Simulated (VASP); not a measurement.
# SrIrO3 (Pm-3m) in VASP: single point with PBEsol

Aim: the single point of SrIrO3 with PBEsol.

All numbers are computed with VASP 6.6.1; they aren't measurements. Logs are shortened: lines on timing, memory, paths and dates and some standing lists are left out, and cuts for length are marked.

## (1) The cell of the first run

The structure is cubic, space group Pm-3m (No. 221). Conventional cell: a = 3.998 Å, b = 3.998 Å, c = 3.998 Å, α = 90.00°, β = 90.00°, γ = 90.00°. Sr (site symmetry m-3m) has 12 O at 2.83 Å and 8 Ir at 3.46 Å within 3.7 Å. Ir (site symmetry m-3m) has 6 O at 2.00 Å within 2.6 Å. Within 2.6 Å of O (site symmetry 4/mmm) lie 2 Ir at 2.00 Å.

## (2) Single point, PBEsol

INCAR

```
PREC = Accurate ; ENCUT = 520
EDIFF = 1E-6 ; ISMEAR = 1
SIGMA = 0.1 ; LREAL = F
LASPH = T ; NELM = 60
ALGO = Normal ; ISIF = 2
LWAVE = F ; LCHARG = T
GGA = PS ; LELF = T
LVHAR = T ; NBANDS = 26
```

KPOINTS

```
Automatic mesh
0
Gamma
  6 6 6
```

POSCAR

```
SrIrO3
1.0
    3.9980480000      0.0000000000      0.0000000000
    0.0000000000      3.9980480000      0.0000000000
    0.0000000000      0.0000000000      3.9980480000
Sr Ir O
1 1 3
Direct
    0.0000000000      0.0000000000      0.0000000000
    0.5000000000      0.5000000000      0.5000000000
    0.5000000000      0.5000000000      0.0000000000
    0.5000000000      0.0000000000      0.5000000000
    0.0000000000      0.5000000000      0.5000000000
```

Potentials or basis: VASP PAW PBE potentials, release 64 (Sr_sv, Ir, O).

Command:

```bash
$ cat potpaw_PBE.64/Sr_sv/POTCAR potpaw_PBE.64/Ir/POTCAR potpaw_PBE.64/O/POTCAR > POTCAR
$ mpirun -np 1 vasp_std > vasp.out
```

OUTCAR:

```text
PREC = Accurate
   ENCUT = 520
   EDIFF = 1E-6
   ISMEAR = 1
   LREAL = F
   LASPH = T
   NELM = 60
   ISIF = 2
   GGA = PS

 ion  position               nearest neighbor table
   1  0.000  0.000  0.000-   3 2.83   4 2.83   5 2.83   4 2.83   5 2.83   3 2.83   5 2.83   5 2.83
                             3 2.83   4 2.83   4 2.83   3 2.83   2 3.46   2 3.46   2 3.46   2 3.46
   2  0.500  0.500  0.500-   3 2.00   4 2.00   5 2.00   3 2.00   4 2.00   5 2.00   1 3.46   1 3.46
                             1 3.46   1 3.46   1 3.46   1 3.46   1 3.46   1 3.46
   3  0.500  0.500  0.000-   2 2.00   2 2.00   1 2.83   1 2.83   1 2.83   1 2.83
   4  0.500  0.000  0.500-   2 2.00   2 2.00   1 2.83   1 2.83   1 2.83   1 2.83
   5  0.000  0.500  0.500-   2 2.00   2 2.00   1 2.83   1 2.83   1 2.83   1 2.83

  LATTYP: Found a simple cubic cell.
 ALAT       =     3.9980480000

  Lattice vectors:

 A1 = (   3.9980480000,   0.0000000000,   0.0000000000)
 A2 = (   0.0000000000,   3.9980480000,   0.0000000000)
 A3 = (   0.0000000000,   0.0000000000,   3.9980480000)

Analysis of symmetry for initial positions (statically):
=====================================================================
 Subroutine PRICEL returns:
 Original cell was already a primitive cell.

 Routine SETGRP: Setting up the symmetry group for a
 simple cubic supercell.

 Subroutine GETGRP returns: Found 48 space group operations
 (whereof 48 operations were pure point group operations)
 out of a pool of 48 trial point group operations.

The static configuration has the point symmetry O_h .

Analysis of symmetry for dynamics (positions and initial velocities):
=====================================================================
 Subroutine PRICEL returns:
 Original cell was already a primitive cell.

 Routine SETGRP: Setting up the symmetry group for a
 simple cubic supercell.

 Subroutine GETGRP returns: Found 48 space group operations
 (whereof 48 operations were pure point group operations)
 out of a pool of 48 trial point group operations.

The dynamic configuration has the point symmetry O_h .

 Subroutine INISYM returns: Found 48 space group operations
 (whereof 48 operations are pure point group operations),
 and found     1 'primitive' translations

----------------------------------------------------------------------------------------

                                     Primitive cell

  volume of cell :      63.9063

  direct lattice vectors                    reciprocal lattice vectors
[... 90 lines left out ...]
   EDIFFG = 0.1E-04   stopping-criterion for IOM
   NSW    =      0    number of steps for IOM
   IBRION =     -1    ionic relax: 0-MD 1-quasi-New 2-CG
   NFREE  =      0    steps in history (QN), initial steepest desc. (CG)
   ISIF   =      2    stress and relaxation
   ISYM   =      2    0-nonsym 1-usesym 2-fastsym
   POTIM  = 0.5000    time-step for ionic-motion
   TEBEG  =    0.0;   TEEND  =   0.0 temperature during run
   PSTRESS=    0.0 pullay stress
   NELECT =      37.0000    total number of electrons
   NUPDOWN=      -1.0000    fix difference up-down
   EMIN   =  10.00;   EMAX   =-10.00  energy-range for DOS
   EFERMI =   0.00;   METHOD = LEGACY
   ISMEAR =     1;   SIGMA  =   0.10  broadening in eV -4-tet -1-fermi 0-gaus
   EFERMI_NEDOS =   21; number of points for ismear=-14 and -15
   IALGO  =     38    algorithm
   IMIX   =      4    mixing-type and parameters
     AMIX     =   0.40;   BMIX     =  1.00
     AMIX_MAG =   1.60;   BMIX_MAG =  1.00
  volume/ion in A,a.u.               =      12.78        86.25
  Fermi-wavevector in a.u.,A,eV,Ry     =   1.364460  2.578455 25.330653  1.861750
  Thomas-Fermi vector in A             =   2.490774
   LORBIT       =      0    0 simple, 1 ext, 2 COOP (PROOUT), +10 PAW based schemes
   GGA     = PS    functional components
   LHFCALC =     F    Hartree Fock is set to
   AEXX    =    0.0000 exact exchange contribution
   IVDW    =     0    specifies the selected vdW correction
   LEPSILON=     F    determine dielectric tensor
   LRPA    =     F    only Hartree local field effects (RPA)
 non-spin polarized calculation
 Methfessel and Paxton  Order N= 1 SIGMA  =   0.10
  energy-cutoff  :      520.00
  volume of cell :       63.91
 maximum number of plane-waves:      1750
 NGX is ok and might be reduce to    30
   NGX = 15   NGY = 15   NGZ = 15

 number of electron      36.9999983 magnetization

 Free energy of the ion-electron system (eV)
  ---------------------------------------------------
  ext. energy  EPLUGINS =         0.00000000
  ---------------------------------------------------
  free energy    TOTEN  =       -34.94330549 eV

  energy without entropy =      -34.93826216  energy(sigma->0) =      -34.94162438

 E-fermi :   5.0454     XC(G=0): -11.4960

 val. band max:        5.0403376917   @ k =   0.3333   0.3333   0.3333
 cond. band min:       5.0498448460   @ k =   0.5000   0.5000   0.1667
 fundamental gap:      0.0095071543
 Fermi energy:         5.0454451023

 k-point     1 :       0.0000    0.0000    0.0000
  band No.  band energies     occupation
      1     -29.4009      2.00000
      2     -14.5911      2.00000
      3     -13.5854      2.00000
      4     -13.5854      2.00000
      5     -11.3980      2.00000
      6     -11.3980      2.00000
[... 569 lines left out ...]
     25      12.7387      0.00000
     26      12.7707      0.00000

------------------------ aborting loop because EDIFF is reached ----------------------------------------

  FORCE on cell =-STRESS in cart. coord.  units (eV):
  Direction    XX          YY          ZZ          XY          YZ          ZX
  --------------------------------------------------------------------------------------
  -------------------------------------------------------------------------------------
  Total       -2.4163363     -2.4163363     -2.4163363      0.0000000      0.0000000     -0.0000000
  in kB      -60.5792583    -60.5792583    -60.5792583      0.0000000      0.0000000     -0.0000000
  external PRESSURE =     -60.5792583 kB  Pullay stress =       0.0000000 kB

 VOLUME and BASIS-vectors are now :
 -----------------------------------------------------------------------------
  energy-cutoff  :      520.00
  volume of cell :       63.91
      direct lattice vectors                 reciprocal lattice vectors
     3.998048000  0.000000000  0.000000000     0.250122060  0.000000000  0.000000000
     0.000000000  3.998048000  0.000000000     0.000000000  0.250122060  0.000000000
     0.000000000  0.000000000  3.998048000     0.000000000  0.000000000  0.250122060

 POSITION                                       TOTAL-FORCE (eV/Angst)
 -----------------------------------------------------------------------------------
      0.00000      0.00000      0.00000         0.000000      0.000000      0.000000
      1.99902      1.99902      1.99902         0.000000      0.000000      0.000000
      1.99902      1.99902      0.00000         0.000000      0.000000      0.000000
      1.99902      0.00000      1.99902         0.000000      0.000000      0.000000
      0.00000      1.99902      1.99902         0.000000      0.000000      0.000000
 -----------------------------------------------------------------------------------
    total drift:                                0.000000      0.000000     -0.000000

  FREE ENERGIE OF THE ION-ELECTRON SYSTEM (eV)
  ---------------------------------------------------
  free  energy   TOTEN  =       -34.9433054891 eV

  energy  without entropy=      -34.9382621563  energy(sigma->0) =      -34.94162438
```

OSZICAR:

```text
N       E                     dE             d eps       ncg     rms          rms(c)
DAV:   1     0.294593837669E+03    0.29459E+03   -0.19154E+04  1040   0.140E+03
DAV:   2    -0.159947719959E+02   -0.31059E+03   -0.29698E+03  1136   0.341E+02
DAV:   3    -0.406379325991E+02   -0.24643E+02   -0.24188E+02  1354   0.103E+02
DAV:   4    -0.414697432023E+02   -0.83181E+00   -0.82940E+00  1690   0.175E+01
DAV:   5    -0.414813762156E+02   -0.11633E-01   -0.11627E-01  1352   0.173E+00    0.377E+01
DAV:   6    -0.355152597005E+02    0.59661E+01   -0.29156E+01  1468   0.450E+01    0.226E+01
DAV:   7    -0.350529479864E+02    0.46231E+00   -0.34703E+00  1494   0.197E+01    0.130E+01
DAV:   8    -0.349520635123E+02    0.10088E+00   -0.48601E-01  1662   0.779E+00    0.134E+00
DAV:   9    -0.349454174640E+02    0.66460E-02   -0.27765E-02  1406   0.155E+00    0.622E-01
DAV:  10    -0.349432978503E+02    0.21196E-02   -0.10725E-02  1604   0.112E+00    0.171E-01
DAV:  11    -0.349432861742E+02    0.11676E-04   -0.76300E-04  1504   0.228E-01    0.711E-02
DAV:  12    -0.349433058792E+02   -0.19705E-04   -0.58996E-05  1322   0.647E-02    0.191E-02
DAV:  13    -0.349433054891E+02    0.39012E-06   -0.32643E-06  1328   0.180E-02
   1 F= -.34943305E+02 E0= -.34941624E+02  d E =-.504333E-02
```

It took 32 s on 1 thread of Intel Xeon Platinum 8259CL at 2.50GHz (Skylake/Cascade Lake), shared host; peak memory 0.19 GiB.

Results:

| Property | Result |
| --- | --- |
| Free energy | -34.9433 eV |
| Pressure | -6.1 GPa |
| Band gap on the k mesh | zero (an odd number of electrons rules out a gap without spin polarisation) |

Caveat: the cell stands under tension; the PAW data sets were made with another functional, which shifts forces and pressure a little; spin-orbit coupling is left out, which moves the levels of the heavy elements; an odd number of electrons without spin polarisation forces a metal; a magnetic or distorted state may lie lower.
